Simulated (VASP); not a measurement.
# ZnPt (Cmmm) in VASP: notebook, part 2 of 2

VASP 6.6.1. Earlier steps stand in the parts before.

### 5 Single point, PBEsol (strain +0.0075 x Voigt [0, 0, 0, 0, 0, 1])

INCAR reads:

```
SYSTEM = ZnPt
PREC     = Accurate       ! precision mode
ENCUT    = 520            ! plane-wave cutoff, eV
EDIFF    = 1E-6           ! SCF threshold, eV
ISMEAR   = 0              ! smearing method
SIGMA    = 0.15           ! smearing width, eV
LREAL    = .FALSE.        ! projectors in reciprocal space
LASPH    = .TRUE.         ! aspherical terms in the spheres
NELM     = 60             ! most SCF steps
ALGO     = Fast           ! electronic algorithm
ISIF     = 2              ! what is computed and relaxed
LWAVE    = .FALSE.        ! write WAVECAR
LCHARG   = .FALSE.        ! write CHGCAR
GGA      = PS             ! functional
NBANDS   = 18             ! bands
```

KPOINTS reads:

```
Automatic mesh
0
G
  16 16 14
  0 0 0
```

POSCAR reads:

```
ZnPt
1.0
    2.8640000000      0.0107400000      0.0000000000
    0.0107400000      2.8640000000      0.0000000000
    0.0000000000      0.0000000000      3.5100000000
Zn Pt
1 1
Direct
    0.5000000000      0.5000000000      0.5000000000
    0.0000000000      0.0000000000      0.0000000000
```

Potentials or basis: VASP PAW PBE potentials, release 64 (Zn, Pt).

Run with:

```bash
> cat potpaw_PBE.64/Zn/POTCAR potpaw_PBE.64/Pt/POTCAR > POTCAR
> mpirun -np 1 vasp_std > vasp.out
```

OUTCAR:

```text
SYSTEM = ZnPt
   PREC = Accurate
   ENCUT = 520
   EDIFF = 1E-6
   ISMEAR = 0
   LREAL = .FALSE.
   LASPH = .TRUE.
   NELM = 60
   ISIF = 2
   GGA = PS

 ion  position               nearest neighbor table
   1  0.500  0.500  0.500-   2 2.67   2 2.67   2 2.67   2 2.67   2 2.69   2 2.69   2 2.69   2 2.69

   2  0.000  0.000  0.000-   1 2.67   1 2.67   1 2.67   1 2.67   1 2.69   1 2.69   1 2.69   1 2.69

  LATTYP: Found a base centered orthorhombic cell.
 ALAT       =     4.0351189890
 B/A-ratio  =     1.0075282309
 C/A-ratio  =     0.8698628243

  Lattice vectors:

 A1 = (  -0.0107400000,  -2.8640000000,   0.0000000000)
 A2 = (   2.8640000000,   0.0107400000,   0.0000000000)
 A3 = (   0.0000000000,   0.0000000000,   3.5100000000)

Analysis of symmetry for initial positions (statically):
=====================================================================
 Subroutine PRICEL returns:
 Original cell was already a primitive cell.

 Routine SETGRP: Setting up the symmetry group for a
 base centered orthorhombic supercell.

 Subroutine GETGRP returns: Found  8 space group operations
 (whereof  8 operations were pure point group operations)
 out of a pool of  8 trial point group operations.

The static configuration has the point symmetry D_2h.

Analysis of symmetry for dynamics (positions and initial velocities):
=====================================================================
 Subroutine PRICEL returns:
 Original cell was already a primitive cell.

 Routine SETGRP: Setting up the symmetry group for a
 base centered orthorhombic supercell.

 Subroutine GETGRP returns: Found  8 space group operations
 (whereof  8 operations were pure point group operations)
 out of a pool of  8 trial point group operations.

The dynamic configuration has the point symmetry D_2h.

 Subroutine INISYM returns: Found  8 space group operations
 (whereof  8 operations are pure point group operations),
 and found     1 'primitive' translations
[... 112 lines left out ...]
   IALGO  =     68    algorithm
   IMIX   =      4    mixing-type and parameters
     AMIX     =   0.40;   BMIX     =  1.00
     AMIX_MAG =   1.60;   BMIX_MAG =  1.00
  volume/ion in A,a.u.               =      14.40        97.14
  Fermi-wavevector in a.u.,A,eV,Ry     =   1.496695  2.828344 30.478365  2.240097
  Thomas-Fermi vector in A             =   2.608679
   LORBIT       =      0    0 simple, 1 ext, 2 COOP (PROOUT), +10 PAW based schemes
   GGA     = PS    functional components
   LHFCALC =     F    Hartree Fock is set to
   AEXX    =    0.0000 exact exchange contribution
   IVDW    =     0    specifies the selected vdW correction
   LEPSILON=     F    determine dielectric tensor
   LRPA    =     F    only Hartree local field effects (RPA)
 non-spin polarized calculation
 RMM-DIIS sequential band-by-band and
 Gauss-broadening in eV      SIGMA  =   0.15
  energy-cutoff  :      520.00
  volume of cell :       28.79
 maximum number of plane-waves:       793
 NGX is ok and might be reduce to    24
   NGX = 11   NGY = 11   NGZ = 13

 number of electron      22.0000008 magnetization

 Free energy of the ion-electron system (eV)
  ---------------------------------------------------
  ext. energy  EPLUGINS =         0.00000000
  ---------------------------------------------------
  free energy    TOTEN  =        -9.66527606 eV

  energy without entropy =       -9.66065118  energy(sigma->0) =       -9.66296362

 E-fermi :   7.1943     XC(G=0): -12.9713

 val. band max:        7.1899402486   @ k =   0.5000   0.5000   0.0714
 cond. band min:       7.2059545491   @ k =  -0.4375   0.4375   0.1429
 fundamental gap:      0.0160143005
 Fermi energy:         7.1942710320

 k-point     1 :       0.0000    0.0000    0.0000
  band No.  band energies     occupation
      1      -3.1933      2.00000
      2      -0.4743      2.00000
      3      -0.4221      2.00000
      4       0.3187      2.00000
      5       0.3406      2.00000
      6       0.5588      2.00000
[... 481 lines left out ...]
      5       0.3371      2.00000
      6       0.5436      2.00000
[... 10 lines left out ...]
     17      23.3249      0.00000
     18      24.7517      0.00000

 [... further k-points ...]

------------------------ aborting loop because EDIFF is reached ----------------------------------------

  FORCE on cell =-STRESS in cart. coord.  units (eV):
  Direction    XX          YY          ZZ          XY          YZ          ZX
  --------------------------------------------------------------------------------------
  -------------------------------------------------------------------------------------
  Total       -0.9697157     -0.9697157     -0.9297376     -0.0754663      0.0000000      0.0000000
  in kB      -53.9644770    -53.9644770    -51.7397027     -4.1996863      0.0000000      0.0000000
  external PRESSURE =     -53.2228855 kB  Pullay stress =       0.0000000 kB

 VOLUME and BASIS-vectors are now :
 -----------------------------------------------------------------------------
  energy-cutoff  :      520.00
  volume of cell :       28.79
      direct lattice vectors                 reciprocal lattice vectors
     2.864000000  0.010740000  0.000000000     0.349166921 -0.001309376  0.000000000
     0.010740000  2.864000000  0.000000000    -0.001309376  0.349166921  0.000000000
     0.000000000  0.000000000  3.510000000     0.000000000  0.000000000  0.284900285

 POSITION                                       TOTAL-FORCE (eV/Angst)
 -----------------------------------------------------------------------------------
      1.43737      1.43737      1.75500        -0.000000      0.000000      0.000000
      0.00000      0.00000      0.00000         0.000000      0.000000      0.000000
 -----------------------------------------------------------------------------------
    total drift:                                0.000000      0.000000     -0.000000

  FREE ENERGIE OF THE ION-ELECTRON SYSTEM (eV)
  ---------------------------------------------------
  free  energy   TOTEN  =        -9.6652760590 eV

  energy  without entropy=       -9.6606511804  energy(sigma->0) =       -9.66296362
```

stdout:

```text
POSCAR found type information on POSCAR ZnPt
 POSCAR found :  2 types and       2 ions
 scaLAPACK will be used
 -----------------------------------------------------------------------------
|                                                                             |
|                                                                             |
|     You enforced a specific xc type in the INCAR file but a different       |
|     I HOPE YOU KNOW WHAT YOU ARE DOING!                                     |
|                                                                             |
 -----------------------------------------------------------------------------

 LDA part: xc-table for (Slater+PW92), standard interpolation
 POSCAR, INCAR and KPOINTS ok, starting setup
 FFT: planning ... GRIDC
 FFT: planning ... GRID_SOFT
 FFT: planning ... GRID
 WAVECAR not read
 entering main loop
WARNING in EDDRMM: call to ZHEGV failed, returncode =   8  4     17
WARNING in EDDRMM: call to ZHEGV failed, returncode =   8  4     18
WARNING in EDDRMM: call to ZHEGV failed, returncode =   8  4     18
```

Wall time 6.3 min (1 thread of Oxide Virtual Turin-like, shared host); peak memory 0.38 GiB.

What came out:

```yaml
Free_energy: -9.6653 eV
Pressure: -5.3 GPa
Band_gap_on_the_k_mesh: zero (bands 11 and 12 overlap by 4.70 eV)
```

Caveat: the cell differs from its parent crystal (strain +0.0075 x Voigt [0, 0, 0, 0, 0, 1]); the cell stands under tension; the PAW data sets were made with another functional, which shifts forces and pressure a little; spin-orbit coupling is left out, which moves the levels of the heavy elements.

### 6 The runs side by side

| cell | gap on the mesh (eV) | pressure (GPa) |
| --- | --- | --- |
| a = 2.864, b = 2.864, c = 3.510 Å, angles 90.0, 90.0, 90.6°, 2 atoms | none | -5.3 |
| a = 2.864, b = 2.864, c = 3.510 Å, angles 90.0, 90.0, 89.7°, 2 atoms | none | -5.3 |
| a = 2.864, b = 2.864, c = 3.510 Å, angles 90.0, 90.0, 89.0°, 2 atoms | none | -5.3 |
| a = 2.864, b = 2.864, c = 3.510 Å, angles 90.0, 90.0, 89.6°, 2 atoms | none | -5.3 |

Alike in all rows: task single point; level PBEsol; potentials or basis VASP PAW PBE potentials, release 64 (Zn, Pt); no spin polarisation; k mesh 16 × 16 × 14; cutoff (eV) 520; smearing gaussian 0.15 eV.

Caveats: the cell stands under tension; the PAW data sets were made with another functional, which shifts forces and pressure a little; spin-orbit coupling is left out, which moves the levels of the heavy elements.

Absolute energies hang on the potentials; compare differences alone.

The gap in the log of VASP goes by the Fermi energy; the results here count the filled bands.